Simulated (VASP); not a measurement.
# La3Tl (Pm-3m) in VASP: further runs

Runs on La3Tl. Level: r2SCAN. Tasks: single point, relaxation of cell and atoms.

All numbers are computed with VASP 6.6.1; they aren't measurements. Logs are shortened: lines on timing, memory, paths and dates and some standing lists are left out, and cuts for length are marked.

## Step 1: The cell of the first run

It takes space group Pm-3m (No. 221, cubic). Conventional cell: a = 5.128 Å, b = 5.128 Å, c = 5.128 Å, α = 90.00°, β = 90.00°, γ = 90.00°. Tl (site symmetry m-3m) has 12 La at 3.63 Å within 4.8 Å. Within 4.8 Å of La (site symmetry 4/mmm) lie 4 Tl at 3.63 Å and 8 La at 3.63 Å.

## Step 2: Single point, r2SCAN

POSCAR

```
La3Tl
1.0
    5.1277870000      0.0000000000      0.0000000000
    0.0000000000      5.1277870000      0.0000000000
    0.0000000000      0.0000000000      5.1277870000
Tl La
1 3
Direct
    0.0000000000      0.0000000000      0.0000000000
    0.0000000000      0.5000000000      0.5000000000
    0.5000000000      0.0000000000      0.5000000000
    0.5000000000      0.5000000000      0.0000000000
```

INCAR.step1

```
ALGO = Normal
EDIFF = 1E-4
ENCUT = 520
GGA = PE
ISMEAR = -1
LASPH = T
LCHARG = F
LREAL = F
LWAVE = T
NBANDS = 31
NELM = 80
PREC = Accurate
SIGMA = 0.1
```

INCAR.step2

```
ALGO = Normal
EDIFF = 1E-6
ENCUT = 520
ISIF = 2
ISMEAR = -1
ISTART = 1
LASPH = T
LCHARG = T
LELF = T
LMIXTAU = T
LREAL = F
LVHAR = T
LWAVE = F
METAGGA = R2SCAN
NBANDS = 31
NELM = 80
PREC = Accurate
SIGMA = 0.1
```

KPOINTS

```
k-points
0
Gamma
  7 7 7
```

Potentials or basis: VASP PAW PBE potentials, release 64 (Tl_d, La).

Run with:

```sh
$ cat potpaw_PBE.64/Tl_d/POTCAR potpaw_PBE.64/La/POTCAR > POTCAR
$ cp INCAR.step1 INCAR
$ mpirun -np 1 vasp_std > vasp.out
$ cp INCAR.step2 INCAR
$ mpirun -np 1 vasp_std > vasp.out
```

OUTCAR:

```text
EDIFF = 1E-6
   ENCUT = 520
   ISIF = 2
   ISMEAR = -1
   ISTART = 1
   LASPH = T
   LREAL = F
   METAGGA = R2SCAN
   NELM = 80
   PREC = Accurate

 ion  position               nearest neighbor table
   1  0.000  0.000  0.000-   2 3.63   3 3.63   4 3.63   2 3.63   3 3.63   2 3.63   4 3.63   2 3.63
                             3 3.63   4 3.63   3 3.63   4 3.63
   2  0.000  0.500  0.500-   1 3.63   3 3.63   4 3.63   1 3.63   4 3.63   1 3.63   3 3.63   1 3.63
                             3 3.63   4 3.63   4 3.63   3 3.63
   3  0.500  0.000  0.500-   1 3.63   2 3.63   4 3.63   1 3.63   4 3.63   2 3.63   4 3.63   4 3.63
                             1 3.63   2 3.63   1 3.63   2 3.63
   4  0.500  0.500  0.000-   1 3.63   2 3.63   3 3.63   2 3.63   3 3.63   1 3.63   3 3.63   3 3.63
                             1 3.63   2 3.63   2 3.63   1 3.63

  LATTYP: Found a simple cubic cell.
 ALAT       =     5.1277870000

  Lattice vectors:

 A1 = (   5.1277870000,   0.0000000000,   0.0000000000)
 A2 = (   0.0000000000,   5.1277870000,   0.0000000000)
 A3 = (   0.0000000000,   0.0000000000,   5.1277870000)

Analysis of symmetry for initial positions (statically):
=====================================================================
 Subroutine PRICEL returns:
 Original cell was already a primitive cell.

 Routine SETGRP: Setting up the symmetry group for a
 simple cubic supercell.

 Subroutine GETGRP returns: Found 48 space group operations
 (whereof 48 operations were pure point group operations)
 out of a pool of 48 trial point group operations.

The static configuration has the point symmetry O_h .

Analysis of symmetry for dynamics (positions and initial velocities):
=====================================================================
 Subroutine PRICEL returns:
 Original cell was already a primitive cell.

 Routine SETGRP: Setting up the symmetry group for a
 simple cubic supercell.

 Subroutine GETGRP returns: Found 48 space group operations
 (whereof 48 operations were pure point group operations)
 out of a pool of 48 trial point group operations.

The dynamic configuration has the point symmetry O_h .

 Subroutine INISYM returns: Found 48 space group operations
 (whereof 48 operations are pure point group operations),
 and found     1 'primitive' translations
[... 88 lines left out ...]
   ISPIN  =      1    spin polarized calculation?
   LNONCOLLINEAR =      F non collinear calculations
   LSORBIT =      F    spin-orbit coupling
   LASPH  =      T    aspherical Exc in radial PAW
   ENCUT  =  520.0 eV  38.22 Ry    6.18 a.u.   9.53  9.53  9.53*2*pi/ulx,y,z
   NELM   =     80;   NELMIN=  2; NELMDL=  0     # of ELM steps
   EDIFF  = 0.1E-05   stopping-criterion for ELM
   LREAL  =      F    real-space projection
   EDIFFG = 0.1E-04   stopping-criterion for IOM
   NSW    =      0    number of steps for IOM
   IBRION =     -1    ionic relax: 0-MD 1-quasi-New 2-CG
   NFREE  =      0    steps in history (QN), initial steepest desc. (CG)
   ISIF   =      2    stress and relaxation
   ISYM   =      2    0-nonsym 1-usesym 2-fastsym
   POTIM  = 0.5000    time-step for ionic-motion
   TEBEG  =    0.0;   TEEND  =   0.0 temperature during run
   PSTRESS=    0.0 pullay stress
   NELECT =      46.0000    total number of electrons
   NUPDOWN=      -1.0000    fix difference up-down
   EMIN   =  10.00;   EMAX   =-10.00  energy-range for DOS
   EFERMI =   0.00;   METHOD = LEGACY
   ISMEAR =    -1;   SIGMA  =   0.10  broadening in eV -4-tet -1-fermi 0-gaus
   EFERMI_NEDOS =   21; number of points for ismear=-14 and -15
   IALGO  =     38    algorithm
   IMIX   =      4    mixing-type and parameters
     AMIX     =   0.40;   BMIX     =  1.00
     AMIX_MAG =   1.60;   BMIX_MAG =  1.00
  volume/ion in A,a.u.               =      33.71       227.47
  Fermi-wavevector in a.u.,A,eV,Ry     =   1.143925  2.161704 17.804092  1.308564
  Thomas-Fermi vector in A             =   2.280618
   LORBIT       =      0    0 simple, 1 ext, 2 COOP (PROOUT), +10 PAW based schemes
   METAGGA = R2SCAN    functional components
   LHFCALC =     F    Hartree Fock is set to
   AEXX    =    0.0000 exact exchange contribution
   IVDW    =     0    specifies the selected vdW correction
   LEPSILON=     F    determine dielectric tensor
   LRPA    =     F    only Hartree local field effects (RPA)
 non-spin polarized calculation
  energy-cutoff  :      520.00
  volume of cell :      134.83
 maximum number of plane-waves:      3695
 NGX is ok and might be reduce to    40
   NGX = 19   NGY = 19   NGZ = 19

 number of electron      46.0000000 magnetization

 Free energy of the ion-electron system (eV)
  ---------------------------------------------------
  ext. energy  EPLUGINS =         0.00000000
  ---------------------------------------------------
  free energy    TOTEN  =      -143.74475338 eV

  energy without entropy =     -143.57432611  energy(sigma->0) =     -143.65953975

 E-fermi :   7.9942     XC(G=0): -10.5346

 val. band max:        7.9684212233   @ k =   0.4286   0.4286   0.2857
 cond. band min:       8.0025429168   @ k =   0.4286   0.2857   0.2857
 fundamental gap:      0.0341216935
 Fermi energy:         7.9942055025

 k-point     1 :       0.0000    0.0000    0.0000
  band No.  band energies     occupation
      1     -26.2083      2.00000
      2     -25.9091      2.00000
      3     -25.9091      2.00000
      4      -9.9940      2.00000
      5      -9.9940      2.00000
      6      -9.9940      2.00000
[... 669 lines left out ...]
     30       9.8636      0.00000
     31       9.8636      0.00000

------------------------ aborting loop because EDIFF is reached ----------------------------------------

  FORCE on cell =-STRESS in cart. coord.  units (eV):
  Direction    XX          YY          ZZ          XY          YZ          ZX
  --------------------------------------------------------------------------------------
  -------------------------------------------------------------------------------------
  Total       -1.0319828     -1.0319828     -1.0319828     -0.0000000      0.0000000     -0.0000000
  in kB      -12.2628974    -12.2628974    -12.2628974     -0.0000000      0.0000000     -0.0000000
  external PRESSURE =     -12.2628974 kB  Pullay stress =       0.0000000 kB

 VOLUME and BASIS-vectors are now :
 -----------------------------------------------------------------------------
  energy-cutoff  :      520.00
  volume of cell :      134.83
      direct lattice vectors                 reciprocal lattice vectors
     5.127787000  0.000000000  0.000000000     0.195015901  0.000000000  0.000000000
     0.000000000  5.127787000  0.000000000     0.000000000  0.195015901  0.000000000
     0.000000000  0.000000000  5.127787000     0.000000000  0.000000000  0.195015901

 POSITION                                       TOTAL-FORCE (eV/Angst)
 -----------------------------------------------------------------------------------
      0.00000      0.00000      0.00000         0.000000      0.000000      0.000000
      0.00000      2.56389      2.56389         0.000000      0.000000      0.000000
      2.56389      0.00000      2.56389         0.000000      0.000000      0.000000
      2.56389      2.56389      0.00000         0.000000      0.000000      0.000000
 -----------------------------------------------------------------------------------
    total drift:                                0.000000      0.000000      0.000000

  FREE ENERGIE OF THE ION-ELECTRON SYSTEM (eV)
  ---------------------------------------------------
  free  energy   TOTEN  =      -143.7447533840 eV

  energy  without entropy=     -143.5743261111  energy(sigma->0) =     -143.65953975
```

OSZICAR.step1:

```text
N       E                     dE             d eps       ncg     rms          rms(c)
DAV:   1     0.583092523221E+03    0.58309E+03   -0.16541E+04  1240   0.207E+03
DAV:   2     0.124361068394E+03   -0.45873E+03   -0.44466E+03  1768   0.375E+02
DAV:   3    -0.215847555972E+01   -0.12652E+03   -0.12353E+03  2022   0.212E+02
DAV:   4    -0.164598170980E+02   -0.14301E+02   -0.13798E+02  2320   0.846E+01
DAV:   5    -0.180427709328E+02   -0.15830E+01   -0.15370E+01  2400   0.270E+01    0.514E+00
DAV:   6    -0.179147079103E+02    0.12806E+00   -0.30811E+00  2104   0.113E+01    0.279E+00
DAV:   7    -0.179359135704E+02   -0.21206E-01   -0.36249E-01  2368   0.512E+00    0.146E+00
DAV:   8    -0.179426190203E+02   -0.67054E-02   -0.67088E-02  2208   0.191E+00    0.161E-01
DAV:   9    -0.179432358676E+02   -0.61685E-03   -0.55076E-03  2352   0.671E-01    0.871E-02
DAV:  10    -0.179433416458E+02   -0.10578E-03   -0.55581E-04  1736   0.209E-01    0.239E-02
DAV:  11    -0.179433411826E+02    0.46324E-06   -0.51115E-05  1088   0.123E-01
   1 F= -.17943341E+02 E0= -.17852434E+02  d E =-.181813E+00
```

Run time: 9 min. Hardware: 1 thread of AMD EPYC 7R13, shared host; peak memory 0.28 GiB.

Results:

- Free energy: -143.7448 eV
- Pressure: -1.2 GPa
- Band gap on the k mesh: zero (band 23 reaches 8.12 eV, above the bottom of band 24 at 7.33 eV)

Levels at points of the mesh, in eV from the Fermi level:
```csv
k point,band 21,band 22,band 23,band 24,band 25,band 26
"(0.00, 0.00, 0.00)",-0.78,-0.78,-0.67,-0.67,0.83,0.83
```

Caveat: the PAW data sets were made with another functional, which shifts forces and pressure a little; spin-orbit coupling is left out, which moves the levels of the heavy elements.

## Step 3: Single point, r2SCAN

This run uses another cell than the first one, of 32.60 Å³/atom, 0.967 times its volume.

POSCAR

```
La3Tl
1.0
    5.0707701029      0.0000000000      0.0000000000
    0.0000000000      5.0707701029      0.0000000000
    0.0000000000      0.0000000000      5.0707701029
Tl La
1 3
Direct
    0.0000000000      0.0000000000      0.0000000000
    0.0000000000      0.5000000000      0.5000000000
    0.5000000000      0.0000000000      0.5000000000
    0.5000000000      0.5000000000      0.0000000000
```

INCAR.step1

```
PREC     = Accurate       # precision mode
ENCUT    = 520            # plane-wave cutoff, eV
ISMEAR   = -1             # smearing method
SIGMA    = 0.1            # smearing width, eV
LREAL    = F              # projectors in reciprocal space
LASPH    = T              # aspherical terms in the spheres
NELM     = 100            # most SCF steps
NBANDS   = 31             # bands
GGA      = PE             # functional
ALGO     = Normal         # electronic algorithm
EDIFF    = 1E-4           # SCF threshold, eV
LWAVE    = T              # write WAVECAR
LCHARG   = F              # write CHGCAR
```

INCAR.step2

```
PREC     = Accurate       # precision mode
ENCUT    = 520            # plane-wave cutoff, eV
EDIFF    = 1E-6           # SCF threshold, eV
ISMEAR   = -1             # smearing method
SIGMA    = 0.1            # smearing width, eV
LREAL    = F              # projectors in reciprocal space
LASPH    = T              # aspherical terms in the spheres
NELM     = 100            # most SCF steps
ALGO     = Normal         # electronic algorithm
ISIF     = 2              # what is computed and relaxed
LWAVE    = F              # write WAVECAR
LCHARG   = T              # write CHGCAR
METAGGA  = R2SCAN         # meta-GGA
LMIXTAU  = T            
LELF     = T              # ELF
LVHAR    = T            
NBANDS   = 31             # bands
ISTART   = 1
```

KPOINTS

```
Automatic mesh
0
Gamma
  4 4 4
```

Potentials or basis: VASP PAW PBE potentials, release 64 (Tl_d, La).

Run with:

```sh
$ cat potpaw_PBE.64/Tl_d/POTCAR potpaw_PBE.64/La/POTCAR > POTCAR
$ cp INCAR.step1 INCAR
$ mpirun -np 1 vasp_std > vasp.out
$ cp INCAR.step2 INCAR
$ mpirun -np 1 vasp_std > vasp.out
```

Run time: 2.6 min. Hardware: 1 thread of Intel Xeon Platinum 8488C (Sapphire Rapids), shared host; peak memory 0.27 GiB.

Results (log left out):

```yaml
Free_energy: -143.7111 eV
Pressure: 0.0 GPa
Band_gap_on_the_k_mesh: zero (band 23 reaches 8.52 eV, above the bottom of band 24 at 7.64 eV)
```

Levels at points of the mesh, in eV from the Fermi level:
| k point | band 21 | band 22 | band 23 | band 24 | band 25 | band 26 |
| --- | --- | --- | --- | --- | --- | --- |
| (0.00, 0.00, 0.00) | -0.84 | -0.84 | -0.70 | -0.70 | 0.87 | 0.87 |
| (0.50, 0.00, 0.00) | -0.84 | -0.84 | -0.60 | 0.78 | 1.26 | 1.28 |
| (0.50, 0.50, 0.00) | -1.47 | -0.02 | -0.02 | 0.12 | 0.63 | 1.17 |
| (0.50, 0.50, 0.50) | -1.05 | 0.18 | 0.18 | 0.18 | 1.40 | 1.52 |

Caveat: the PAW data sets were made with another functional, which shifts forces and pressure a little; spin-orbit coupling is left out, which moves the levels of the heavy elements.

(Continued in part 2 of 2.)
